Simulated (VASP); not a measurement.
# Driving VASP from ASE on CoPtO2

Do ASE scripts that read CoPtO2 from different structure formats give one answer, and do several routes find one equilibrium volume? All runs use PBE. Left out of this account: 1 further run (fields: a reference on another mesh). The start is a computed cell from the Materials Project.

Program: VASP 6.6.1. Level of theory: PBE, spin-polarised from a ferromagnetic start (one magnetic atom a cell); plane waves and PAW (Co, Pt, O), in the first sound run; inputs show where later runs differ. Results are calculated unless marked as measured.

### Step 1. Set-up

The structure is trigonal, space group R-3m (No. 166). The conventional cell has a = 2.825 Å, b = 2.825 Å, c = 17.818 Å, α = 90.00°, β = 90.00°, γ = 120.00°. Co has 6 O at 1.90 Å nearest. Nearest to Pt lie 2 O at 2.00 Å. Nearest to O lie 3 Co at 1.90 Å and 1 Pt at 2.00 Å. Farther neighbours and most contacts between anions are not listed.

As a file:

```xyz
4
Lattice="1.4123 2.4461 0.0000 -1.4123 2.4461 0.0000 0.0000 -1.6307 5.9394" Properties=species:S:1:pos:R:3 pbc="T T T"
Co    0.0000    1.6307    2.9697
Pt    0.0000    0.0000    0.0000
O     0.0000    3.2615    3.9394
O     0.0000    0.0000    2.0000
```

### Step 2. Total energy, forces and stress (PBE, through ASE)

A single point through ASE, with the structure typed into the script.

The input, run.py:

```python
import numpy as np
from ase.calculators.vasp import Vasp
from ase import Atoms
from ase.dft.bandgap import bandgap

atoms = Atoms(['Co', 'Pt', 'O', 'O'],
              cell=[[1.41226992, 2.44612325, 0.0], [-1.41226992, 2.44612325, 0.0], [0.0, -1.63074883, 5.93938911]],
              scaled_positions=[[0.5, 0.5, 0.5], [0.0, 0.0, 0.0], [0.88775597, 0.88775597, 0.66326791], [0.11224403, 0.11224403, 0.33673209]],
              pbc=True)

calc = Vasp(
    xc='pbe',
    pp='PBE',
    prec='Accurate',
    encut=520,
    ediff=1e-06,
    nelm=100,
    ismear=-1,
    sigma=0.05,
    lreal=False,
    algo='Normal',
    nbands=25,
    ispin=2,
    lasph=True,
    lmaxmix=4,
    lorbit=11,
    lwave=False,
    lcharg=False,
    kpar=4,
    isif=2,
    pp_version='64',
    setups={'Co': '', 'Pt': '', 'O': ''},
    kpts=(12, 12, 12),
    gamma=True,
    txt='vasp.out',
    magmom=[2.0, 0.0, 0.0, 0.0],
)
atoms.calc = calc

print("energy (eV):", round(atoms.get_potential_energy(), 6))
print("Fermi level (eV):", round(calc.get_fermi_level(), 4))
print("forces (eV/A):")
print(np.round(atoms.get_forces(), 4))
print("stress (GPa, Voigt, tension positive):", np.round(atoms.get_stress() * 160.21766, 3))
print("magnetic moment (muB):", round(atoms.get_magnetic_moment(), 3))
gap, p1, p2 = bandgap(calc, direct=False)
print("gap on the mesh (eV):", round(gap, 4))
```

PAW data sets: Co, Pt and O (PBE family, release 64).

The run is started by

```console
> export ASE_VASP_COMMAND="mpirun -np 4 vasp_std"
> python run.py
```

The program printed:

```text
energy (eV): -26.411464
Fermi level (eV): 8.8251
forces (eV/A):
[[-0.      0.      0.    ]
 [ 0.      0.      0.    ]
 [ 0.      0.      0.0506]
 [ 0.     -0.     -0.0506]]
stress (GPa, Voigt, tension positive): [-5.961 -5.961 -7.15  -0.     0.    -0.   ]
magnetic moment (muB): -0.0
gap on the mesh (eV): 0.0
```

Run time: 84 s. Hardware: 4 MPI ranks of Intel Xeon Platinum 8259CL at 2.50GHz (Skylake/Cascade Lake), shared host; peak memory 1.7 GiB.

Lines that name or quote the potential files are left out of all logs, and their timing lines are given in words.

ASE turned this into the INCAR:

```
ENCUT = 520.000000
SIGMA = 0.050000
EDIFF = 1.00e-06
ALGO = Normal
GGA = PE
PREC = Accurate
ISIF = 2
ISMEAR = -1
ISPIN = 2
KPAR = 4
LMAXMIX = 4
LORBIT = 11
NBANDS = 25
NELM = 100
MAGMOM = 1*2.0000 3*0.0000
LASPH = .TRUE.
LCHARG = .FALSE.
LWAVE = .FALSE.
LREAL = .FALSE.
```

The KPOINTS that ASE wrote:

```
KPOINTS created by Atomic Simulation Environment
0
Gamma
12 12 12
0 0 0
```

VASP's own log, vasp.out:

```text
[banner, memory and clock lines left out]
running    4 mpi-ranks, on    1 nodes
 distrk:  each k-point on    1 cores,    4 groups
 distr:  one band on    1 cores,    1 groups

 POSCAR found type information on POSCAR CoPtO
 POSCAR found :  3 types and       4 ions
 LDA part: xc-table for (Slater+PW92), standard interpolation
 POSCAR, INCAR and KPOINTS ok, starting setup
 FFT: planning ... GRIDC
 FFT: planning ... GRID_SOFT
 FFT: planning ... GRID
 WAVECAR not read
 entering main loop
       N       E                     dE             d eps       ncg     rms          rms(c)
DAV:   1     0.239370156212E+03    0.23937E+03   -0.15006E+04 19180   0.137E+03
DAV:   2    -0.123487167149E+02   -0.25172E+03   -0.22567E+03 20022   0.333E+02
DAV:   3    -0.307036881765E+02   -0.18355E+02   -0.17685E+02 22741   0.999E+01
DAV:   4    -0.309853310998E+02   -0.28164E+00   -0.28116E+00 22000   0.124E+01
DAV:   5    -0.309909937959E+02   -0.56627E-02   -0.56621E-02 23804   0.180E+00    0.301E+01
DAV:   6    -0.391329332333E+02   -0.81419E+01   -0.78116E+01 22316   0.110E+02    0.529E+01
DAV:   7    -0.272246553333E+02    0.11908E+02   -0.24216E+01 25288   0.953E+01    0.149E+01
DAV:   8    -0.264797380044E+02    0.74492E+00   -0.44225E+00 27818   0.362E+01    0.839E+00
DAV:   9    -0.264227925001E+02    0.56946E-01   -0.83854E-01 24574   0.996E+00    0.279E+00
DAV:  10    -0.264195670830E+02    0.32254E-02   -0.77498E-02 25990   0.300E+00    0.107E+00
DAV:  11    -0.264167621310E+02    0.28050E-02   -0.13325E-02 25692   0.131E+00    0.412E-01
DAV:  12    -0.264170298084E+02   -0.26768E-03   -0.14401E-03 26362   0.385E-01    0.232E-01
DAV:  13    -0.264168650378E+02    0.16477E-03   -0.21803E-04 27440   0.192E-01    0.151E-01
DAV:  14    -0.264168166295E+02    0.48408E-04   -0.63768E-05 26835   0.973E-02    0.785E-02
DAV:  15    -0.264168081050E+02    0.85245E-05   -0.17820E-05 26838   0.468E-02    0.405E-02
DAV:  16    -0.264168083279E+02   -0.22294E-06   -0.37170E-06 19651   0.189E-02
   1 F= -.26416808E+02 E0= -.26411464E+02  d E =-.106891E-01  mag=    -0.0001
```

Parts of OUTCAR (step 2):

```text
ion  position               nearest neighbor table
   1  0.500  0.500  0.500-   3 1.90   4 1.90   4 1.90   4 1.90   3 1.90   3 1.90
   2  0.000  0.000  0.000-   3 2.00   4 2.00
   3  0.888  0.888  0.663-   1 1.90   1 1.90   1 1.90   2 2.00
   4  0.112  0.112  0.337-   1 1.90   1 1.90   1 1.90   2 2.00

  LATTYP: Found a trigonal (rhomboedric) cell.
 ALAT       =     6.1591951399
 COS(alpha) =     0.8948480127

 Subroutine GETGRP returns: Found 12 space group operations
 (whereof 12 operations were pure point group operations)

The static configuration has the point symmetry D_3d.

 Found    189 irreducible k-points:

   k-points           NKPTS =    189   k-points in BZ     NKDIM =    189   number of bands    NBANDS=     25

   dimension x,y,z NGX =    24 NGY =   24 NGZ =   48
   dimension x,y,z NGXF=    48 NGYF=   48 NGZF=   96

   ENCUT  =  520.0 eV  38.22 Ry    6.18 a.u.   5.25  5.25 11.45*2*pi/ulx,y,z

   NELECT =      31.0000    total number of electrons

 k-points in reciprocal lattice and weights: KPOINTS created by Atomic Simulation Env
   0.00000000  0.00000000  0.00000000       0.001
   0.08333333 -0.00000000 -0.00000000       0.003
   0.16666667 -0.00000000  0.00000000       0.003
   0.25000000 -0.00000000  0.00000000       0.003
   0.33333333  0.00000000  0.00000000       0.003
   0.41666667 -0.00000000  0.00000000       0.003
   0.50000000 -0.00000000  0.00000000       0.002
   0.08333333  0.08333333 -0.00000000       0.003
   0.16666667  0.08333333  0.00000000       0.007
[...]
0.16666667  0.08333333  0.41666667       0.003
   0.00000000  0.00000000  0.50000000       0.001

 average (electrostatic) potential at core
       1 -80.5258       2 -65.6574       3 -68.4259       4 -68.4259

 E-fermi :   8.8251

 spin component 1
 k-point     1 :       0.0000    0.0000    0.0000
  band No.  band energies     occupation
    ...
     12       6.8040      1.00000
     13       6.8040      1.00000
     14       7.1217      1.00000
     15       7.1217      1.00000
     16       7.2207      1.00000
     17      10.6170      0.00000
     18      10.6171      0.00000
     19      11.5175      0.00000
     20      14.2843      0.00000
     21      17.7724      0.00000
    ...

 k-point     2 :       0.0833   -0.0000   -0.0000
  band No.  band energies     occupation
    ...
     12       6.7143      1.00000
     13       6.8384      1.00000
     14       7.0992      1.00000
     15       7.2661      1.00000
     16       7.2684      1.00000
     17      10.4552      0.00000
     18      10.5520      0.00000
     19      11.6306      0.00000
     20      14.7057      0.00000
     21      17.9689      0.00000
    ...

 k-point     3 :       0.1667   -0.0000    0.0000
  band No.  band energies     occupation
    ...
     12       6.3140      1.00000
     13       6.8354      1.00000
     14       7.1220      1.00000
     15       7.4293      1.00000
     16       7.5975      1.00000
     17      10.1076      0.00000
     18      10.3882      0.00000
     19      11.8696      0.00000
     20      15.7322      0.00000
     21      18.5181      0.00000
    ...

 k-point     4 :       0.2500   -0.0000    0.0000
  band No.  band energies     occupation
    ...
     12       6.8243      1.00000
     13       6.9502      1.00000
     14       7.1379      1.00000
     15       7.6088      1.00000
     16       7.8470      1.00000
     17       9.8126      0.00000
     18      10.2088      0.00000
     19      12.0449      0.00000
     20      16.9637      0.00000
     21      19.2064      0.00000
    ...

 k-point     5 :       0.3333    0.0000    0.0000
  band No.  band energies     occupation
    ...
     12       6.9181      1.00000
     13       7.3560      1.00000
     14       7.7255      1.00000
     15       7.7593      1.00000
     16       7.8785      1.00000
     17       9.7156      0.00000
     18      10.1021      0.00000
     19      12.0472      0.00000
     20      17.9959      0.00000
     21      18.8772      0.00000
    ...

 k-point     6 :       0.4167   -0.0000    0.0000
  band No.  band energies     occupation
    ...
     12       7.1002      1.00000
     13       7.7017      1.00000
     14       7.7436      1.00000
     15       8.4529      0.99942
     16       8.7333      0.86239
     17       9.7717      0.00000
     18      10.0774      0.00000
     19      11.7690      0.00000
     20      16.8424      0.00000
     21      18.6118      0.00000
    ...

  Total        1.5266963      1.5266962      1.8312640      0.0000000      0.0000000     -0.0000000
  in kB       59.6067445     59.6067443     71.4979729      0.0000000      0.0000000     -0.0000000
  external PRESSURE =      63.5704872 kB  Pullay stress =       0.0000000 kB

  energy-cutoff  :      520.00
  volume of cell :       41.04
      direct lattice vectors                 reciprocal lattice vectors
     1.412269920  2.446123250  0.000000000     0.354039970  0.204405072  0.056122494
    -1.412269920  2.446123250  0.000000000    -0.354039970  0.204405072  0.056122494
     0.000000000 -1.630748830  5.939389110     0.000000000  0.000000000  0.168367484

 POSITION                                       TOTAL-FORCE (eV/Angst)
 -----------------------------------------------------------------------------------
      0.00000      1.63075      2.96969        -0.000000      0.000000      0.000000
      0.00000      0.00000      0.00000         0.000000      0.000000      0.000000
      0.00000      3.26150      3.93941         0.000000      0.000000      0.050625
      0.00000      0.00000      1.99998         0.000000     -0.000000     -0.050625
 -----------------------------------------------------------------------------------
    total drift:                                0.000000      0.000000     -0.000000

  FREE ENERGIE OF THE ION-ELECTRON SYSTEM (eV)
  ---------------------------------------------------
  free  energy   TOTEN  =       -26.4168083279 eV

  energy  without entropy=      -26.4061192302  energy(sigma->0) =      -26.41146378

 total charge
# of ion       s       p       d       tot
------------------------------------------
    1        0.432   0.668   7.364   8.464
    2        0.649   0.573   8.010   9.232
    3        1.557   3.458   0.000   5.016
    4        1.557   3.458   0.000   5.016
--------------------------------------------------
tot          4.195   8.158  15.374  27.727

 magnetization (x)
# of ion       s       p       d       tot
------------------------------------------
    1       -0.000  -0.000  -0.000  -0.000
    2       -0.000  -0.000  -0.000  -0.000
    3        0.000   0.000   0.000   0.000
    4        0.000   0.000   0.000   0.000
--------------------------------------------------
tot         -0.000   0.000  -0.000  -0.000

[... 6 further parts left out ...]
```

The moments of the start collapse, so the state is non-magnetic; other starts or orders were not tried. At this level the cell is under a pressure of 6.4 GPa, so at these settings it is away from equilibrium. Oxides and halides of Co are often magnetic insulators, and a metal at this level, without U or exact exchange, may be an artefact.

This step gave:

| Property | Result |
| --- | --- |
| electronic steps | 16 |
| electrons | 31 |
| bands | 25 |
| irreducible k points | 189 |
| symmetry operations | 12 |
| free energy (TOTEN) | -26.42 eV |
| energy at zero smearing | -26.41 eV |
| Fermi energy | 8.825 eV |
| pressure | 6.357 GPa |
| metallic | yes |

The spin moment in the PAW sphere vanishes on all atoms.

Force by atom:

```
atom  x (eV/Å)  y (eV/Å)  z (eV/Å)    size
 Co1    0.0000    0.0000    0.0000  0.0000
 Pt2    0.0000    0.0000    0.0000  0.0000
  O3    0.0000    0.0000    0.0506  0.0506
  O4    0.0000    0.0000   -0.0506  0.0506
```

The pressure is 6.36 GPa and the largest force 0.051 eV/Å, so the cell is not at a minimum at these settings.

(Continued in part 2 of 5.)

[Lines on the potential files, build, host, timing and source positions are cut from VASP's logs without a mark.]

[Logs are printed without paths, hosts, clocks, repeated set-up lines and the standing remarks that a program may print on its own settings, such as how far it seeks lower states.]

[Hosts, paths, dates, database ids (printed as entryN), source tags and the programs' standing remarks are cut or masked in the printed files.]

[A measured line is paired with the nearest computed mode of its activity, which favours agreement.]

[In band tables of VASP the shares of atoms and orbitals are scaled to a sum of 1 inside the atoms' spheres.]
